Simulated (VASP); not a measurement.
A run of VASP 6.6.1:

File INCAR:

```
PREC = Accurate
ENCUT = 520
EDIFF = 1E-6
ISMEAR = 0
SIGMA = 0.1
LREAL = False
LASPH = True
NELM = 60
ALGO = Fast
ISIF = 2
LWAVE = False
LCHARG = True
GGA = PE
LELF = True
LVHAR = True
NBANDS = 18
```

File KPOINTS:

```
Automatic mesh
0
Gamma
  14 14 14
```

File POSCAR:

```
CuPd
1.0
    3.0147878226      0.0000000000      0.0000000000
    0.0000000000      3.0147878226      0.0000000000
    0.0000000000      0.0000000000      3.0147878226
Cu Pd
1 1
Direct
    0.0000000000      0.0000000000      0.0000000000
    0.5000000000      0.5000000000      0.5000000000
```

Potentials or basis: VASP PAW PBE potentials, release 64 (Cu, Pd).

Launch:

```bash
$ cat potpaw_PBE.64/Cu/POTCAR potpaw_PBE.64/Pd/POTCAR > POTCAR
$ mpirun -np 1 vasp_std > vasp.out
```

Hardware: 1 thread of Intel(R) Xeon(R) Platinum 8559C (Emerald Rapids), on a shared host.

**Question.** How long does it take, and how much memory?

**Answer.** Wall time 51 s on 1 thread of Intel(R) Xeon(R) Platinum 8559C (Emerald Rapids), with other jobs on the host, peak memory 0.18 GiB. Counts: scf iterations 17, k points 120.
